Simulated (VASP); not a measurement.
# Zn (Zinc): cell size against the level of theory

How close do the usual functionals, with and without dispersion, come to the cell of Zn (Zinc)? The levels: LDA, PBEsol, PBE, r2SCAN, PBE + D3(BJ), r2SCAN + rVV10, PBE + D4 and SCAN. LASPH is on for some levels and off for others; the table marks which. The start is a cell from a database of measured crystal structures.

Calculated with VASP 6.6.1; LDA; plane waves and PAW (Zn), in the first sound run; inputs show where later runs differ.

The database entry behind the starting cell differs from later determinations by our own check (about 0.3 % long), so it need not match the best structure at ambient conditions.

### Step 1. Starting point

Before any relaxation, the start is as follows. It takes space group P6_3/mmc (No. 194, hexagonal). Conventional cell: a = 2.670 Å, b = 2.670 Å, c = 4.966 Å, α = 90.00°, β = 90.00°, γ = 120.00°. Zn has 12 Zn at 2.67 to 2.92 Å nearest.

### Step 2. Relaxation with LDA

Properties are meant for the cell that this level of theory prefers, so cell and atoms are relaxed first (ISIF = 3) until forces and stress are small; EDIFFG sets the threshold. LDA, the lowest rung, knows the local density alone.

Contents of INCAR:

```
SYSTEM = Zn
PREC = Accurate
ENCUT = 520
EDIFF = 1E-06
NELM = 100
ISMEAR = -1
SIGMA = 0.05
LREAL = .FALSE.
ALGO = Normal
GGA = CA
NBANDS = 18
LORBIT = 11
LWAVE = .FALSE.
LCHARG = .FALSE.
KPAR = 2
IBRION = 2
NSW = 60
ISIF = 3
EDIFFG = -0.01
```

Contents of POSCAR:

```
Zn
1.0
    2.6700000000      0.0000000000      0.0000000000
   -1.3350000000      2.3122878281      0.0000000000
    0.0000000000      0.0000000000      4.9660000000
Zn
2
Direct
    0.3333333333      0.6666666667      0.2500000000
    0.6666666667      0.3333333333      0.7500000000
```

Contents of KPOINTS:

```
Automatic mesh
0
Gamma
10 10 5
0 0 0
```

The projector-augmented-wave data sets are Zn (PBE family, release 64).

The run is started by

```
mpirun -np 2 vasp_std
```

What it wrote:

```text
[banner, memory and clock lines left out]
running    2 mpi-ranks, on    1 nodes
 distrk:  each k-point on    1 cores,    2 groups
 distr:  one band on    1 cores,    1 groups

 POSCAR found type information on POSCAR Zn
 POSCAR found :  1 types and       2 ions
|                                                                             |
|               ----> ADVICE to this user running VASP <----                  |
|                                                                             |
|     You enforced a specific xc type in the INCAR file but a different       |
|     [... a line on the potential file left out ...]
|     I HOPE YOU KNOW WHAT YOU ARE DOING!                                     |
|                                                                             |

 LDA part: xc-table for (Slater(with rela. corr.)+CA(PZ))
 , standard interpolation
 POSCAR, INCAR and KPOINTS ok, starting setup
 FFT: planning ... GRIDC
 FFT: planning ... GRID_SOFT
 FFT: planning ... GRID
 WAVECAR not read
 entering main loop
       N       E                     dE             d eps       ncg     rms          rms(c)
DAV:   1     0.107744385957E+03    0.10774E+03   -0.12556E+04  1568   0.212E+03
DAV:   2     0.357558078586E+00   -0.10739E+03   -0.10451E+03  1512   0.297E+02
DAV:   3    -0.403869309257E+01   -0.43963E+01   -0.43815E+01  1736   0.694E+01
DAV:   4    -0.406227863906E+01   -0.23586E-01   -0.23580E-01  1676   0.518E+00
DAV:   5    -0.406231027730E+01   -0.31638E-04   -0.31638E-04  1676   0.173E-01    0.415E+00
DAV:   6    -0.372636782653E+01    0.33594E+00   -0.15314E+00  1640   0.262E+01    0.284E+00
DAV:   7    -0.370983779639E+01    0.16530E-01   -0.56092E-02  1924   0.415E+00    0.149E+00
DAV:   8    -0.370174772371E+01    0.80901E-02   -0.36071E-03  1980   0.771E-01    0.651E-02
DAV:   9    -0.370168413895E+01    0.63585E-04   -0.28374E-04  1940   0.236E-01    0.329E-02
DAV:  10    -0.370168943653E+01   -0.52976E-05   -0.27745E-05  1586   0.446E-02    0.438E-03
DAV:  11    -0.370168910438E+01    0.33215E-06   -0.21767E-06  1216   0.252E-02
   1 F= -.37016891E+01 E0= -.37005401E+01  d E =-.370169E+01
 curvature:   0.00 expect dE= 0.000E+00 dE for cont linesearch  0.000E+00
 trial: gam= 0.00000 g(F)=  0.122E-44 g(S)=  0.211E+00 ort = 0.000E+00 (trialstep = 0.100E+01)
 search vector abs. value=  0.211E+00
 bond charge predicted
       N       E                     dE             d eps       ncg     rms          rms(c)
DAV:   1    -0.101635113186E+02   -0.64618E+01   -0.52699E+01  1624   0.126E+02    0.191E+01
DAV:   2    -0.476122516691E+01    0.54023E+01   -0.27628E+01  1592   0.125E+02    0.540E+00
DAV:   3    -0.401960644871E+01    0.74162E+00   -0.23389E+00  1702   0.288E+01    0.298E+00
DAV:   4    -0.382243148277E+01    0.19717E+00   -0.96979E-02  1588   0.392E+00    0.124E+00
DAV:   5    -0.379754745021E+01    0.24884E-01   -0.16874E-02  2134   0.318E+00    0.156E-01
DAV:   6    -0.379789879094E+01   -0.35134E-03   -0.27132E-03  1720   0.560E-01    0.498E-02
DAV:   7    -0.379785485079E+01    0.43940E-04   -0.42684E-04  1582   0.385E-01    0.153E-02
DAV:   8    -0.379785579501E+01   -0.94422E-06   -0.41495E-06  1568   0.232E-02
   2 F= -.37978558E+01 E0= -.37965620E+01  d E =-.961667E-01
[...]
3 F= -.38006291E+01 E0= -.37993420E+01  d E =-.989400E-01
[...]
4 F= -.38007320E+01 E0= -.37994464E+01  d E =-.990429E-01
[...]
5 F= -.38022212E+01 E0= -.38009507E+01  d E =-.148921E-02
[...]
6 F= -.38025595E+01 E0= -.38012783E+01  d E =-.182745E-02
[...]
7 F= -.38026163E+01 E0= -.38013261E+01  d E =-.188429E-02
 curvature:  -0.86 expect dE=-0.229E-04 dE for cont linesearch -0.690E-05
 ZBRENT: bracketing found
 ZBRENT: interpolating
 opt :   1.6827  next Energy=    -3.802620 (dE=-0.189E-02)
 bond charge predicted
       N       E                     dE             d eps       ncg     rms          rms(c)
DAV:   1    -0.380260521307E+01    0.10930E-04   -0.71349E-04  1746   0.303E-01    0.424E-02
DAV:   2    -0.380257366504E+01    0.31548E-04   -0.66809E-05  1900   0.168E-01    0.216E-02
DAV:   3    -0.380256358367E+01    0.10081E-04   -0.53145E-06  1608   0.397E-02    0.939E-03
DAV:   4    -0.380256160090E+01    0.19828E-05   -0.26971E-06  1356   0.230E-02    0.154E-03
DAV:   5    -0.380256166710E+01   -0.66207E-07   -0.92802E-07   776   0.127E-02
   8 F= -.38025617E+01 E0= -.38012763E+01  d E =-.182967E-02
 curvature:  -0.43 expect dE=-0.436E-05 dE for cont linesearch -0.591E-06
 trial: gam=-0.01362 g(F)=  0.152E-45 g(S)=  0.102E-04 ort = 0.538E-04 (trialstep = 0.111E+01)
 search vector abs. value=  0.909E-05
 reached required accuracy - stopping structural energy minimisation
```

Elapsed: 54 s, on 2 MPI ranks of AMD EPYC 7R43, shared host; peak memory 0.23 GiB; 1.8 min of CPU time.

Lines that name or quote the potential files are left out of all logs, and their timing lines are given in words.

Parts of OUTCAR (step 2):

```text
ion  position               nearest neighbor table
   1  0.333  0.667  0.250-   2 2.92   2 2.92   2 2.92   2 2.92   2 2.92   2 2.92
   2  0.667  0.333  0.750-   1 2.92   1 2.92   1 2.92   1 2.92   1 2.92   1 2.92

  LATTYP: Found a hexagonal cell.
 ALAT       =     2.6700000000
 C/A-ratio  =     1.8599250936

 Subroutine GETGRP returns: Found 24 space group operations
 (whereof 12 operations were pure point group operations)

The static configuration has the point symmetry D_3d.
 The point group associated with its full space group is D_6h.

 Found     42 irreducible k-points:

   k-points           NKPTS =     42   k-points in BZ     NKDIM =     42   number of bands    NBANDS=     18

   dimension x,y,z NGX =    20 NGY =   20 NGZ =   40
   dimension x,y,z NGXF=    40 NGYF=   40 NGZF=   80

   ENCUT  =  520.0 eV  38.22 Ry    6.18 a.u.   4.96  4.96  9.23*2*pi/ulx,y,z

   NELECT =      24.0000    total number of electrons

 k-points in reciprocal lattice and weights: Automatic mesh
   0.00000000  0.00000000  0.00000000       0.002
   0.10000000  0.00000000  0.00000000       0.012
   0.20000000  0.00000000  0.00000000       0.012
   0.30000000  0.00000000  0.00000000       0.012
   0.40000000  0.00000000  0.00000000       0.012
   0.50000000  0.00000000  0.00000000       0.006
   0.10000000  0.10000000  0.00000000       0.012
   0.20000000  0.10000000  0.00000000       0.024
   0.30000000  0.10000000  0.00000000       0.024
[...]
0.40000000  0.20000000  0.40000000       0.024
   0.30000000  0.30000000  0.40000000       0.024

 average (electrostatic) potential at core
       1 -36.0719       2 -36.0719

 E-fermi :   3.3507

 k-point     1 :       0.0000    0.0000    0.0000
  band No.  band energies     occupation
    ...
      9      -4.0511      2.00000
     10      -3.7992      2.00000
     11      -3.7992      2.00000
     12      -0.6584      2.00000
     13       0.4814      2.00000
     14      17.9354      0.00000
     15      21.8489      0.00000
     16      22.2804      0.00000
     17      22.2804      0.00000
     18      23.8286      0.00000

 k-point     2 :       0.1000    0.0000    0.0000
  band No.  band energies     occupation
    ...
      9      -4.0837      2.00000
     10      -3.9950      2.00000
     11      -3.7957      2.00000
     12      -0.1192      2.00000
     13       0.6357      2.00000
     14      18.0920      0.00000
     15      18.2870      0.00000
     16      20.1122      0.00000
     17      21.5847      0.00000
     18      22.3535      0.00000

 k-point     3 :       0.2000    0.0000    0.0000
  band No.  band energies     occupation
    ...
      9      -4.1659      2.00000
     10      -4.1612      2.00000
     11      -3.7943      2.00000
     12       1.1702      2.00000
     13       1.2168      2.00000
     14      13.1309      0.00000
     15      17.7267      0.00000
     16      18.8593      0.00000
     17      19.0954      0.00000
     18      20.6123      0.00000

  Total       -0.0110696     -0.0110696     -0.0132856      0.0000000     -0.0000000      0.0000000
  in kB       -0.6475748     -0.6475748     -0.7772129      0.0000000     -0.0000000      0.0000000
  external PRESSURE =      -0.6907875 kB  Pullay stress =       0.0000000 kB

  energy-cutoff  :      520.00
  volume of cell :       27.39
      direct lattice vectors                 reciprocal lattice vectors
     2.570891671  0.000000000 -0.000000000     0.388970104  0.224571994  0.000000000
    -1.285445836  2.226457498 -0.000000000    -0.000000000  0.449143988  0.000000000
     0.000000000 -0.000000000  4.784697449    -0.000000000  0.000000000  0.208999631

 POSITION                                       TOTAL-FORCE (eV/Angst)
 -----------------------------------------------------------------------------------
     -0.00000      1.48430      1.19617         0.000000     -0.000000     -0.000000
      1.28545      0.74215      3.58852        -0.000000      0.000000      0.000000
 -----------------------------------------------------------------------------------
    total drift:                               -0.000000      0.000000      0.000000

  FREE ENERGIE OF THE ION-ELECTRON SYSTEM (eV)
  ---------------------------------------------------
  free  energy   TOTEN  =        -3.8025616671 eV

  energy  without entropy=       -3.7999908391  energy(sigma->0) =       -3.80127625

 reached required accuracy - stopping structural energy minimisation

 total charge
# of ion       s       p       d       tot
------------------------------------------
    1        0.623   0.530   9.735  10.887
    2        0.623   0.530   9.735  10.887
--------------------------------------------------
tot          1.245   1.059  19.470  21.775

[... 3 further parts left out ...]
```

CONTCAR:

```
Zn
   1.00000000000000
     2.5708916713587784    0.0000000000000000   -0.0000000000000000
    -1.2854458356793892    2.2264574977705847   -0.0000000000000000
     0.0000000000000000   -0.0000000000000000    4.7846974488062077
  Zn
     2
Direct
     0.3333333332999970    0.6666666667000030    0.2500000000000000
     0.6666666667000030    0.3333333332999970    0.7500000000000000
```

The k-mesh is coarse for a metal. The PAW data sets were made with PBE, though LDA sets exist; this is a small mismatch. After so large a change of volume the plane waves of the start cell no longer fit, so the final stress carries a basis-set error. The run keeps the 24 symmetry operations of its start, so it cannot find a distortion of lower symmetry.

The steps of the relaxation:

```tsv
step	energy less that of the first step (eV)	largest force (eV/Å)	pressure (GPa)	volume (Å³)
1	0.0000	0.0000	-8.76	30.66
2	-0.0962	0.0000	1.13	27.09
3	-0.0989	0.0000	0.09	27.46
4	-0.0990	0.0000	-0.18	27.55
5	-0.1005	0.0000	-0.10	27.46
6	-0.1009	0.0000	-0.08	27.39
7	-0.1009	0.0000	0.11	27.38
8	-0.1009	0.0000	-0.07	27.39
```

```tsv
conventional cell, symmetrised	before	after	change
a (Å)	2.670	2.571	-3.7 %
b (Å)	2.670	2.571	-3.7 %
c (Å)	4.966	4.785	-3.7 %
volume (Å³/atom)	15.33	13.69	-10.7 %
```

The relaxed structure:

```
Zn
1.0
     2.57089    0.00000    0.00000
    -1.28545    2.22646    0.00000
     0.00000    0.00000    4.78470
Zn
2
Direct
  0.33333 0.66667 0.25000
  0.66667 0.33333 0.75000
```

This step gave:

| Property | Result |
| --- | --- |
| electrons | 24 |
| bands | 18 |
| irreducible k-points | 42 |
| symmetry operations | 24 |
| free energy (TOTEN) | -3.803 eV |
| energy at zero smearing | -3.801 eV |
| Fermi energy | 3.351 eV |
| pressure | -0.06908 GPa |
| metallic | yes |
| SCF cycles over all ionic steps | 53 |

It ends with forces that vanish by symmetry and a pressure of -0.07 GPa. The volume lies -10.7 % from that of the database's start, which holds the thermal and zero-point expansion of its experiment. LDA is known to overbind. The conventional cell has a = 2.571 and c = 4.785 Å.

### Step 3. Relaxation with PBEsol

This step: PBEsol; plane waves and PAW (Zn) (VASP 6.6.1).

PBEsol restores the gradient expansion of exchange and is tuned for the cells of solids.

Edit INCAR of step 2 so:

```diff
@@ -9,3 +9,3 @@
 ALGO = Normal
-GGA = CA
+GGA = PS
 NBANDS = 18
```

POSCAR is that of step 2.

KPOINTS is that of step 2.

The run is started by

```
mpirun -np 2 vasp_std
```

What it wrote:

```text
[banner, memory and clock lines left out]
running    2 mpi-ranks, on    1 nodes
 distrk:  each k-point on    1 cores,    2 groups
 distr:  one band on    1 cores,    1 groups

 POSCAR found type information on POSCAR Zn
 POSCAR found :  1 types and       2 ions
 [... a notice as in an earlier step ...]

 LDA part: xc-table for (Slater+PW92), standard interpolation
 POSCAR, INCAR and KPOINTS ok, starting setup
 FFT: planning ... GRIDC
 FFT: planning ... GRID_SOFT
 FFT: planning ... GRID
 WAVECAR not read
 entering main loop
       N       E                     dE             d eps       ncg     rms          rms(c)
DAV:   1     0.107607046700E+03    0.10761E+03   -0.12561E+04  1568   0.212E+03
DAV:   2     0.852992457357E+00   -0.10675E+03   -0.10391E+03  1514   0.297E+02
DAV:   3    -0.341103924252E+01   -0.42640E+01   -0.42498E+01  1736   0.683E+01
DAV:   4    -0.343342741907E+01   -0.22388E-01   -0.22383E-01  1692   0.504E+00
DAV:   5    -0.343345734767E+01   -0.29929E-04   -0.29929E-04  1668   0.167E-01    0.405E+00
DAV:   6    -0.316633226982E+01    0.26713E+00   -0.11877E+00  1640   0.231E+01    0.298E+00
DAV:   7    -0.315404174517E+01    0.12291E-01   -0.41300E-02  1942   0.352E+00    0.157E+00
DAV:   8    -0.314762102937E+01    0.64207E-02   -0.21584E-03  2044   0.679E-01    0.524E-02
DAV:   9    -0.314758580036E+01    0.35229E-04   -0.24054E-04  2040   0.217E-01    0.358E-02
DAV:  10    -0.314759064872E+01   -0.48484E-05   -0.21956E-05  1576   0.412E-02    0.305E-03
DAV:  11    -0.314759046347E+01    0.18525E-06   -0.61521E-07   912   0.140E-02
   1 F= -.31475905E+01 E0= -.31464091E+01  d E =-.314759E+01
 curvature:   0.00 expect dE= 0.000E+00 dE for cont linesearch  0.000E+00
 trial: gam= 0.00000 g(F)=  0.439E-44 g(S)=  0.810E-01 ort = 0.000E+00 (trialstep = 0.100E+01)
 search vector abs. value=  0.810E-01
 bond charge predicted
       N       E                     dE             d eps       ncg     rms          rms(c)
DAV:   1    -0.547646120036E+01   -0.23289E+01   -0.20308E+01  1622   0.810E+01    0.112E+01
DAV:   2    -0.348116874277E+01    0.19953E+01   -0.89023E+00  1598   0.697E+01    0.327E+00
DAV:   3    -0.326574289099E+01    0.21543E+00   -0.49637E-01  1692   0.132E+01    0.184E+00
DAV:   4    -0.318718369360E+01    0.78559E-01   -0.23425E-02  1720   0.214E+00    0.416E-01
DAV:   5    -0.318465444447E+01    0.25292E-02   -0.40331E-03  2194   0.127E+00    0.658E-02
DAV:   6    -0.318473501435E+01   -0.80570E-04   -0.49765E-04  1622   0.204E-01    0.167E-02
DAV:   7    -0.318472881992E+01    0.61944E-05   -0.66147E-05  1602   0.150E-01    0.953E-03
DAV:   8    -0.318472782742E+01    0.99250E-06   -0.10962E-06  1116   0.216E-02
   2 F= -.31847278E+01 E0= -.31834579E+01  d E =-.371374E-01
[...]
3 F= -.31854055E+01 E0= -.31841418E+01  d E =-.378150E-01
[...]
4 F= -.31854112E+01 E0= -.31841486E+01  d E =-.378207E-01
[...]
5 F= -.31860345E+01 E0= -.31847953E+01  d E =-.623347E-03
[...]
6 F= -.31862109E+01 E0= -.31849591E+01  d E =-.799727E-03
[...]
7 F= -.31862221E+01 E0= -.31849768E+01  d E =-.810945E-03
[...]
8 F= -.31862027E+01 E0= -.31849522E+01  d E =0.194060E-04
 trial-energy change:    0.000019  1 .order    0.000001   -0.000048    0.000049
 step:   0.2999(harm=  0.5519)  dis= 0.00000  next Energy=    -3.186228 (dE=-0.599E-05)
 bond charge predicted
       N       E                     dE             d eps       ncg     rms          rms(c)
DAV:   1    -0.318705076114E+01   -0.84795E-03   -0.79871E-03  1612   0.174E+00    0.204E-01
DAV:   2    -0.318631805812E+01    0.73270E-03   -0.24227E-03  1610   0.109E+00    0.655E-02
DAV:   3    -0.318625091718E+01    0.67141E-04   -0.37724E-05  1790   0.962E-02    0.361E-02
DAV:   4    -0.318622312855E+01    0.27789E-04   -0.42882E-06  1776   0.391E-02    0.139E-03
DAV:   5    -0.318622344941E+01   -0.32086E-06   -0.12739E-06  1006   0.104E-02
   9 F= -.31862234E+01 E0= -.31849768E+01  d E =-.134641E-05
 curvature:  -0.24 expect dE=-0.300E-05 dE for cont linesearch -0.273E-05
 trial: gam= 0.00000 g(F)=  0.879E-45 g(S)=  0.123E-04 ort =-0.228E-04 (trialstep = 0.960E+00)
 search vector abs. value=  0.123E-04
 reached required accuracy - stopping structural energy minimisation
```

Elapsed: 58 s, on 2 MPI ranks; peak memory 0.23 GiB; 1.9 min of CPU time.

OUTCAR, selected parts (step 3):

```text
 Found     42 irreducible k-points:

   NELECT =      24.0000    total number of electrons

 E-fermi :   3.2623

 k-point     1 :       0.0000    0.0000    0.0000
  band No.  band energies     occupation
    ...
      9      -3.9892      2.00000
     10      -3.7551      2.00000
     11      -3.7551      2.00000
     12      -0.5823      2.00000
     13       0.4097      2.00000
     14      17.5571      0.00000
     15      21.2857      0.00000
     16      21.6783      0.00000
     17      21.6783      0.00000
     18      23.2101      0.00000

 k-point     2 :       0.1000    0.0000    0.0000
  band No.  band energies     occupation
    ...
      9      -4.0194      2.00000
     10      -3.9324      2.00000
     11      -3.7518      2.00000
     12      -0.0729      2.00000
     13       0.5648      2.00000
     14      17.5884      0.00000
     15      17.8963      0.00000
     16      19.5698      0.00000
     17      21.0162      0.00000
     18      21.7539      0.00000

  Total        0.0091147      0.0091147      0.0184930      0.0000000      0.0000000      0.0000000
  in kB        0.5116215      0.5116215      1.0380358      0.0000000      0.0000000      0.0000000
  external PRESSURE =       0.6870929 kB  Pullay stress =       0.0000000 kB

  energy-cutoff  :      520.00
  volume of cell :       28.54
      direct lattice vectors                 reciprocal lattice vectors
     2.607876484  0.000000000 -0.000000000     0.383453743  0.221387122  0.000000000
    -1.303938242  2.258487285 -0.000000000    -0.000000000  0.442774244  0.000000000
    -0.000000000 -0.000000000  4.846195452     0.000000000  0.000000000  0.206347435

 POSITION                                       TOTAL-FORCE (eV/Angst)
 -----------------------------------------------------------------------------------
     -0.00000      1.50566      1.21155        -0.000000      0.000000     -0.000000
      1.30394      0.75283      3.63465         0.000000     -0.000000      0.000000
 -----------------------------------------------------------------------------------
    total drift:                               -0.000000      0.000000      0.000000

  FREE ENERGIE OF THE ION-ELECTRON SYSTEM (eV)
  ---------------------------------------------------
  free  energy   TOTEN  =        -3.1862234494 eV

  energy  without entropy=       -3.1837302369  energy(sigma->0) =       -3.18497684

 total charge
# of ion       s       p       d       tot
------------------------------------------
    1        0.604   0.494   9.723  10.821
    2        0.604   0.494   9.723  10.821
--------------------------------------------------
tot          1.209   0.988  19.446  21.642

[... 9 parts as in an earlier step ...]

[... 5 further parts left out ...]
```

The PAW data sets were made with PBE, which is usual practice but a small mismatch for other functionals.

The steps of the relaxation:

```tsv
step	energy less that of the first step (eV)	largest force (eV/Å)	pressure (GPa)	volume (Å³)
1	0.0000	0.0000	-5.44	30.66
2	-0.0371	0.0000	0.60	28.40
3	-0.0378	0.0000	-0.04	28.63
4	-0.0378	0.0000	-0.10	28.67
5	-0.0384	0.0000	-0.16	28.61
6	-0.0386	0.0000	-0.10	28.55
7	-0.0386	0.0000	-0.13	28.56
8	-0.0386	0.0000	0.13	28.50
9	-0.0386	0.0000	0.07	28.54
```

```tsv
conventional cell, symmetrised	before	after	change
a (Å)	2.670	2.608	-2.3 %
b (Å)	2.670	2.608	-2.3 %
c (Å)	4.966	4.846	-2.4 %
volume (Å³/atom)	15.33	14.27	-6.9 %
```

The relaxed structure:

```
Zn
1.0
     2.60788    0.00000    0.00000
    -1.30394    2.25849    0.00000
     0.00000    0.00000    4.84620
Zn
2
Direct
  0.33333 0.66667 0.25000
  0.66667 0.33333 0.75000
```

This step gave:

```
free energy (TOTEN)             : -3.186 eV
energy at zero smearing         : -3.185 eV
Fermi energy                    : 3.262 eV
pressure                        : 0.06871 GPa
SCF cycles over all ionic steps : 57
```

It ends at 14.27 Å³/atom, -6.9 % from the start, with 0.07 GPa left. The conventional cell has a = 2.608 and c = 4.846 Å.

[end of part 1 of 3]

[Lines on the potential files, build, host, timing and source positions are cut from VASP's logs without a mark.]

[Logs are printed without paths, hosts, clocks, repeated set-up lines and the standing remarks that a program may print on its own settings, such as how far it seeks lower states.]

[Hosts, paths, dates, database ids (printed as entryN), source tags and the programs' standing remarks are cut or masked in the printed files.]

[A measured line is paired with the nearest computed mode of its activity, which favours agreement.]

[In band tables of VASP the shares of atoms and orbitals are scaled to a sum of 1 inside the atoms' spheres.]
